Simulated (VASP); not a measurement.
# In2Au (Fm-3m) in VASP: notebook, part 2 of 2

VASP 6.6.1. Earlier steps stand in the parts before.

## 3. Single point, r2SCAN

This run uses another cell than the first one, of 24.34 Å³/atom, 1.030 times its volume.

POSCAR reads:

```
In2Au
1.0
    0.0000000000      3.3172846551      3.3172846551
    3.3172846551      0.0000000000      3.3172846551
    3.3172846551      3.3172846551      0.0000000000
In Au
2 1
Direct
    0.2500000000      0.2500000000      0.2500000000
    0.7500000000      0.7500000000      0.7500000000
    0.0000000000      0.0000000000      0.0000000000
```

INCAR.step1 reads:

```
SYSTEM = In2Au
PREC     = Accurate       ! precision mode
ENCUT    = 520            ! plane-wave cutoff, eV
ISMEAR   = 0              ! smearing method
SIGMA    = 0.1            ! smearing width, eV
LREAL    = .FALSE.        ! projectors in reciprocal space
LASPH    = .TRUE.         ! aspherical terms in the spheres
NELM     = 60             ! most SCF steps
NBANDS   = 26             ! bands
GGA      = PE             ! functional
ALGO     = Normal         ! electronic algorithm
EDIFF    = 1E-4           ! SCF threshold, eV
LWAVE    = .TRUE.         ! write WAVECAR
LCHARG   = .FALSE.        ! write CHGCAR
```

INCAR.step2 reads:

```
SYSTEM = In2Au
PREC     = Accurate       ! precision mode
ENCUT    = 520            ! plane-wave cutoff, eV
EDIFF    = 1E-6           ! SCF threshold, eV
ISMEAR   = 0              ! smearing method
SIGMA    = 0.1            ! smearing width, eV
LREAL    = .FALSE.        ! projectors in reciprocal space
LASPH    = .TRUE.         ! aspherical terms in the spheres
NELM     = 60             ! most SCF steps
ALGO     = Normal         ! electronic algorithm
ISIF     = 2              ! what is computed and relaxed
LWAVE    = .FALSE.        ! write WAVECAR
LCHARG   = .FALSE.        ! write CHGCAR
METAGGA  = R2SCAN         ! meta-GGA
LMIXTAU  = .TRUE.       
NBANDS   = 26             ! bands
ISTART   = 1
```

KPOINTS reads:

```
regular mesh
0
G
  12 12 12
  0 0 0
```

Potentials or basis: VASP PAW PBE potentials, release 64 (In_d, Au).

The run is started by

```bash
> cat potpaw_PBE.64/In_d/POTCAR potpaw_PBE.64/Au/POTCAR > POTCAR
> cp INCAR.step1 INCAR
> mpirun -np 1 vasp_std > vasp.out
> cp INCAR.step2 INCAR
> mpirun -np 1 vasp_std > vasp.out
```

OUTCAR:

```text
SYSTEM = In2Au
   PREC = Accurate
   ENCUT = 520
   EDIFF = 1E-6
   ISMEAR = 0
   LREAL = .FALSE.
   LASPH = .TRUE.
   NELM = 60
   ISIF = 2
   METAGGA = R2SCAN
   ISTART = 1

 ion  position               nearest neighbor table
   1  0.250  0.250  0.250-   3 2.87   3 2.87   3 2.87   3 2.87   2 3.32   2 3.32   2 3.32   2 3.32
                             2 3.32   2 3.32
   2  0.750  0.750  0.750-   3 2.87   3 2.87   3 2.87   3 2.87   1 3.32   1 3.32   1 3.32   1 3.32
                             1 3.32   1 3.32
   3  0.000  0.000  0.000-   2 2.87   2 2.87   2 2.87   1 2.87   2 2.87   1 2.87   1 2.87   1 2.87

  LATTYP: Found a face centered cubic cell.
 ALAT       =     6.6345693102

  Lattice vectors:

 A1 = (   0.0000000000,   3.3172846551,   3.3172846551)
 A2 = (   3.3172846551,   0.0000000000,   3.3172846551)
 A3 = (   3.3172846551,   3.3172846551,   0.0000000000)

Analysis of symmetry for initial positions (statically):
=====================================================================
 Subroutine PRICEL returns:
 Original cell was already a primitive cell.

 Routine SETGRP: Setting up the symmetry group for a
 face centered cubic supercell.

[... 163 lines left out ...]
  ext. energy  EPLUGINS =         0.00000000
  ---------------------------------------------------
  free energy    TOTEN  =       -96.66664096 eV

  energy without entropy =      -96.66032242  energy(sigma->0) =      -96.66348169

 E-fermi :   7.3655     XC(G=0): -11.2684

 val. band max:        7.3512131849   @ k =  -0.3333   0.2500   0.0000
 cond. band min:       7.3660282616   @ k =   0.5000   0.4167   0.0000
 fundamental gap:      0.0148150767
 Fermi energy:         7.3654534288

 k-point     1 :       0.0000    0.0000    0.0000
  band No.  band energies     occupation
      1      -8.0810      2.00000
      2      -8.0810      2.00000
      3      -7.9438      2.00000
      4      -7.9438      2.00000
      5      -7.9438      2.00000
      6      -7.6982      2.00000
[... 685 lines left out ...]
     25      15.7203      0.00000
     26      15.9916      0.00000

 [... further k-points ...]
[... 5 lines left out ...]
  --------------------------------------------------------------------------------------
  -------------------------------------------------------------------------------------
  Total       -0.7619599     -0.7619599     -0.7619599     -0.0000000     -0.0000000     -0.0000000
  in kB      -16.7210870    -16.7210870    -16.7210870     -0.0000000     -0.0000000     -0.0000000
  external PRESSURE =     -16.7210870 kB  Pullay stress =       0.0000000 kB

 VOLUME and BASIS-vectors are now :
 -----------------------------------------------------------------------------
  energy-cutoff  :      520.00
  volume of cell :       73.01
      direct lattice vectors                 reciprocal lattice vectors
     0.000000000  3.317284655  3.317284655    -0.150725684  0.150725684  0.150725684
     3.317284655  0.000000000  3.317284655     0.150725684 -0.150725684  0.150725684
     3.317284655  3.317284655  0.000000000     0.150725684  0.150725684 -0.150725684

 POSITION                                       TOTAL-FORCE (eV/Angst)
 -----------------------------------------------------------------------------------
      1.65864      1.65864      1.65864        -0.000000     -0.000000      0.000000
      4.97593      4.97593      4.97593         0.000000      0.000000     -0.000000
      0.00000      0.00000      0.00000         0.000000      0.000000     -0.000000
 -----------------------------------------------------------------------------------
    total drift:                                0.000000      0.000000      0.000000

  FREE ENERGIE OF THE ION-ELECTRON SYSTEM (eV)
  ---------------------------------------------------
  free  energy   TOTEN  =       -96.6666409623 eV

  energy  without entropy=      -96.6603224221  energy(sigma->0) =      -96.66348169
```

Wall time 3.4 min (1 thread of Intel Xeon 6975P-C (Granite Rapids), shared host); peak memory 0.3 GiB.

What came out:

```yaml
Free_energy: -96.6666 eV
Pressure: -1.7 GPa
Band_gap_on_the_k_mesh: none (metal or under the smearing width)
```

Levels at points of the mesh, in eV from the Fermi level:
```
           k point  band 16  band 17  band 18  band 19  band 20  band 21  band 22  band 23
(0.00, 0.00, 0.00)    -4.91     0.25     3.04     3.04     3.04     3.68     3.68     3.68
(0.50, 0.00, 0.00)    -4.91    -4.80     0.83     0.83     1.59     2.94     3.63     3.63
(0.50, 0.50, 0.00)    -4.92    -4.41    -1.86    -1.86    -0.43     2.48     9.06     9.06
```

Caveat: the PAW data sets were made with another functional, which shifts forces and pressure a little. The run has no spin-orbit coupling, so splittings on Au are missing.
